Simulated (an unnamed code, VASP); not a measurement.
**LiBH4 in two plane-wave programs**

Wanted: the spread between two codes on one cell, functional and k mesh. The cell is taken from a series of runs on this material, whose earlier steps may have relaxed, scaled, displaced or heated it; both programs get it as it stands.

Program: the unnamed code. Level of theory: plane waves, with VASP 6.6.1 beside it; HSE06 with D3(BJ). Results are calculated unless marked as measured.

## Step 1: Starting point

Symmetry: Ama2, No. 40, orthorhombic system. The conventional cell has a = 6.230 Å, b = 5.631 Å, c = 5.568 Å, α = 90.00°, β = 90.00°, γ = 90.00°. Nearest to Li lie 8 H at 1.99 to 2.29 Å and 4 B at 2.46 to 2.58 Å. B has 4 H at 1.21 to 1.22 Å and 4 Li at 2.46 to 2.58 Å nearest. H has 1 B at 1.22 Å and 3 H at 1.98 to 2.02 Å and 1 Li at 2.04 Å nearest. Nearest to H lie 1 B at 1.22 Å and 4 H at 1.91 to 2.07 Å and 2 Li at 2.07 Å. Nearest to H lie 1 B at 1.21 Å and 3 H at 1.91 to 2.00 Å and 2 Li at 1.99 Å. Farther neighbours are not listed.

As a file:

```
Li B H
1.0
     6.22952    0.00000    0.00000
     0.00000    2.81544    2.78376
     0.00000   -2.81544    2.78376
Li B H
2 2 8
Direct
  0.50000 0.99551 0.99551
  0.00000 0.99551 0.99551
  0.75000 0.51537 0.98592
  0.25000 0.98592 0.51537
  0.59082 0.53199 0.16502
  0.40918 0.16502 0.53199
  0.90918 0.53199 0.16502
  0.09082 0.16502 0.53199
  0.75000 0.73330 0.77182
  0.25000 0.77182 0.73330
  0.75000 0.25509 0.82106
  0.25000 0.82106 0.25509
```

## Step 2: VASP: single point, HSE06 with D3(BJ)

With cell and atoms fixed, the geometry can't cause a difference; cores, projectors, grids and the points listed under the comparison can.

Lines of VASP's logs that name or quote its potential files are left out.

The run reads the wave functions of an earlier VASP run, which isn't shown here.

Input file INCAR:

```
SYSTEM = LiBH4
PREC = Accurate
ENCUT = 650
EDIFF = 1E-06
NELM = 100
ISMEAR = 0
SIGMA = 0.01
LREAL = .FALSE.
ALGO = Normal
LHFCALC = .TRUE.
AEXX = 0.25
GGA = PE
HFSCREEN = 0.208
IVDW = 12
VDW_S6 = 1
VDW_S8 = 2.31
VDW_A1 = 0.383
VDW_A2 = 5.685
LASPH = .TRUE.
NBANDS = 22
PRECFOCK = Fast
LORBIT = 11
LWAVE = .FALSE.
LCHARG = .FALSE.
KPAR = 4
NCORE = 2
ISIF = 2
```

Input file POSCAR:

```
LiBH4
1.0
    6.2295151924      0.0000000000      0.0000000000
    0.0000000000      2.8154442762      2.7837634838
    0.0000000000     -2.8154442762      2.7837634838
Li B H
2 2 8
Direct
    0.5000000000      0.9955148312      0.9955148312
    0.0000000000      0.9955148312      0.9955148312
    0.7500000000      0.5153657836      0.9859214389
    0.2500000000      0.9859214389      0.5153657836
    0.5908240637      0.5319886237      0.1650200884
    0.4091759363      0.1650200884      0.5319886237
    0.9091759363      0.5319886237      0.1650200884
    0.0908240637      0.1650200884      0.5319886237
    0.7500000000      0.7332981986      0.7718240654
    0.2500000000      0.7718240654      0.7332981986
    0.7500000000      0.2550858694      0.8210585575
    0.2500000000      0.8210585575      0.2550858694
```

Input file KPOINTS:

```
Automatic mesh
0
Gamma
3 4 4
0 0 0
```

The projector-augmented-wave data sets are Li_sv, B and H (PBE family, release 64).

Launch:

```
$ mpirun -np 8 vasp_std
```

Numbers of over 12 decimals in the logs are rounded to 6 here.

What it wrote:

```text
[banner, memory and clock lines left out]
running    8 mpi-ranks, on    1 nodes
 distrk:  each k-point on    2 cores,    4 groups
 distr:  one band on    2 cores,    1 groups

 POSCAR found type information on POSCAR LiB H
 POSCAR found :  3 types and      12 ions
 LDA part: xc-table for (Slater+PW92), standard interpolation
 found WAVECAR, reading the header
 POSCAR, INCAR and KPOINTS ok, starting setup
 FFT: planning ... GRIDC
 FFT: planning ... GRID_SOFT
 FFT: planning ... GRID
 reading WAVECAR
 the WAVECAR file was read successfully
 initial charge from wavefunction
 entering main loop
       N       E                     dE             d eps       ncg     rms          rms(c)
DAV:   1    -0.540967398938E+02   -0.54097E+02   -0.35234E-01   634   0.423E+00    0.383E-01
DAV:   2    -0.541003629909E+02   -0.36231E-02   -0.17849E-02   874   0.713E-01    0.250E-01
DAV:   3    -0.541000148342E+02    0.34816E-03   -0.14384E-03   964   0.230E-01    0.143E-01
DAV:   4    -0.540998786630E+02    0.13617E-03   -0.15551E-04   802   0.715E-02    0.819E-02
DAV:   5    -0.540998425907E+02    0.36072E-04   -0.52963E-05   928   0.364E-02    0.482E-02
DAV:   6    -0.540998344036E+02    0.81871E-05   -0.12317E-05  1066   0.196E-02    0.288E-02
DAV:   7    -0.540998334954E+02    0.90813E-06   -0.35546E-06   784   0.109E-02
   1 F= -.55026082E+02 E0= -.55026082E+02  d E =-.466949E-60
```

Parts of OUTCAR (step 2):

```text
ion  position               nearest neighbor table
   1  0.500  0.996  0.996-
   2  0.000  0.996  0.996-
   3  0.750  0.515  0.986-  11 1.21   9 1.22   5 1.22   7 1.22
   4  0.250  0.986  0.515-  12 1.21  10 1.22   6 1.22   8 1.22
   5  0.591  0.532  0.165-   3 1.22
   6  0.409  0.165  0.532-   4 1.22
   7  0.909  0.532  0.165-   3 1.22
   8  0.091  0.165  0.532-   4 1.22
   9  0.750  0.733  0.772-   3 1.22
  10  0.250  0.772  0.733-   4 1.22
  11  0.750  0.255  0.821-   3 1.21
  12  0.250  0.821  0.255-   4 1.21

  LATTYP: Found a base centered orthorhombic cell.
 ALAT       =     5.5675269676
 B/A-ratio  =     1.0113805618
 C/A-ratio  =     1.1189016647

 Subroutine GETGRP returns: Found  4 space group operations
 (whereof  2 operations were pure point group operations)

The static configuration has the point symmetry C_2 .
 The point group associated with its full space group is C_2v.

 Found     14 irreducible k-points:

   k-points           NKPTS =     14   k-points in BZ     NKDIM =     48   number of bands    NBANDS=     22

   dimension x,y,z NGX =    54 NGY =   36 NGZ =   36
   dimension x,y,z NGXF=   108 NGYF=   72 NGZF=   72

   ENCUT  =  650.0 eV  47.77 Ry    6.91 a.u.  12.95  8.23  8.23*2*pi/ulx,y,z

   NELECT =      20.0000    total number of electrons

 k-points in reciprocal lattice and weights: Automatic mesh
   0.00000000  0.00000000  0.00000000       0.021
   0.33333333  0.00000000  0.00000000       0.042
   0.00000000  0.25000000  0.00000000       0.083
   0.33333333  0.25000000  0.00000000       0.167
   0.00000000  0.50000000  0.00000000       0.042
   0.33333333  0.50000000  0.00000000       0.083
   0.00000000  0.25000000  0.25000000       0.042
   0.33333333  0.25000000  0.25000000       0.083
   0.00000000  0.50000000  0.25000000       0.083
[...]
0.00000000  0.50000000  0.50000000       0.021
   0.33333333  0.50000000  0.50000000       0.042

  exchange ACFDT corr.  =         0.00000000  see jH, gK, PRB 81, 115126

 average (electrostatic) potential at core
       1 -59.7043       2 -59.7043       3 -27.8313       4 -27.8313       5 -32.1370
       6 -32.1370       7 -32.1370       8 -32.1370       9 -32.2450      10 -32.2450
      11 -32.4162      12 -32.4162

 E-fermi :  -3.6417

 k-point     1 :       0.0000    0.0000    0.0000
  band No.  band energies     occupation
    ...
      6      -5.1220      2.00000
      7      -4.6439      2.00000
      8      -3.9728      2.00000
      9      -3.9541      2.00000
     10      -3.8272      2.00000
     11       3.7677      0.00000
     12       5.0928      0.00000
     13       6.2026      0.00000
     14       6.4954      0.00000
     15       6.9699      0.00000
    ...

 k-point     2 :       0.3333    0.0000    0.0000
  band No.  band energies     occupation
    ...
      6      -4.9116      2.00000
      7      -4.6489      2.00000
      8      -4.4928      2.00000
      9      -4.0777      2.00000
     10      -3.9771      2.00000
     11       4.2105      0.00000
     12       5.2285      0.00000
     13       6.1699      0.00000
     14       7.1846      0.00000
     15       7.4056      0.00000
    ...

 k-point     3 :       0.0000    0.2500    0.0000
  band No.  band energies     occupation
    ...
      6      -5.8991      2.00000
      7      -4.9141      2.00000
      8      -4.3413      2.00000
      9      -4.2666      2.00000
     10      -3.7563      2.00000
     11       4.4384      0.00000
     12       5.8129      0.00000
     13       6.2846      0.00000
     14       6.8861      0.00000
     15       7.3032      0.00000
    ...

 Edisp (eV)   -0.92625

  Total      -0.80224    -0.66566    -0.62627     0.00000     0.00000     0.00000
  in kB     -13.16297   -10.92198   -10.27562     0.00000     0.00000     0.00000
  external pressure =      -11.45 kB  Pullay stress =        0.00 kB

  energy-cutoff  :      650.00
  volume of cell :       97.65
      direct lattice vectors                 reciprocal lattice vectors
     6.229515192  0.000000000  0.000000000     0.160526136  0.000000000  0.000000000
     0.000000000  2.815444276  2.783763484     0.000000000  0.177591865  0.179612960
     0.000000000 -2.815444276  2.783763484     0.000000000 -0.177591865  0.179612960

 POSITION                                       TOTAL-FORCE (eV/Angst)
 -----------------------------------------------------------------------------------
      3.11476      0.00000      5.54256        -0.000000      0.000000     -0.023819
      0.00000      0.00000      5.54256        -0.000000      0.000000     -0.023819
      4.67214     -1.32482      4.17923        -0.000000     -0.003026      0.028347
      1.55738      1.32482      4.17923         0.000000      0.003026      0.028347
      3.68055      1.03318      1.94031         0.019558      0.003448     -0.005153
      2.54897     -1.03318      1.94031        -0.019558     -0.003448     -0.005153
      5.66373      1.03318      1.94031        -0.019558      0.003448     -0.005153
      0.56579     -1.03318      1.94031         0.019558     -0.003448     -0.005153
      4.67214     -0.10847      4.18990        -0.000000     -0.000721      0.012642
      1.55738      0.10847      4.18990         0.000000      0.000721      0.012642
      4.67214     -1.59346      2.99573         0.000000     -0.012820     -0.006865
      1.55738      1.59346      2.99573        -0.000000      0.012820     -0.006865
 -----------------------------------------------------------------------------------
    total drift:                               -0.000000     -0.000004      0.003230

  FREE ENERGIE OF THE ION-ELECTRON SYSTEM (eV)
  ---------------------------------------------------
  free  energy   TOTEN  =       -55.0260818946 eV

  energy  without entropy=      -55.0260818946  energy(sigma->0) =      -55.02608189

 total charge
# of ion       s       p       d       tot
------------------------------------------
    1        2.008   0.041   0.000   2.049
    2        2.008   0.041   0.000   2.049
    3        0.698   1.436   0.000   2.134
    4        0.698   1.436   0.000   2.134
    5        0.614   0.020   0.000   0.633
    6        0.614   0.020   0.000   0.633
    7        0.614   0.020   0.000   0.633
    8        0.614   0.020   0.000   0.633
    9        0.618   0.020   0.000   0.638
   10        0.618   0.020   0.000   0.638
   11        0.624   0.020   0.000   0.645
   12        0.624   0.020   0.000   0.645
--------------------------------------------------
tot         10.350   3.113   0.000  13.464

[... 3 further parts left out ...]
```

The run ends at a pressure of -1.15 GPa, with forces up to 0.029 eV/Å.

(Part 1 of 2 ends here.)

[Lines on the potential files, build, host, timing and source positions are cut from VASP's logs without a mark.]

[Logs are printed without paths, hosts, clocks, repeated set-up lines and the standing remarks that a program may print on its own settings, such as how far it seeks lower states.]

[Hosts, paths, dates, database ids (printed as entryN), source tags and the programs' standing remarks are cut or masked in the printed files.]

[VASP runs that did not converge can be left out without a line of their own.]
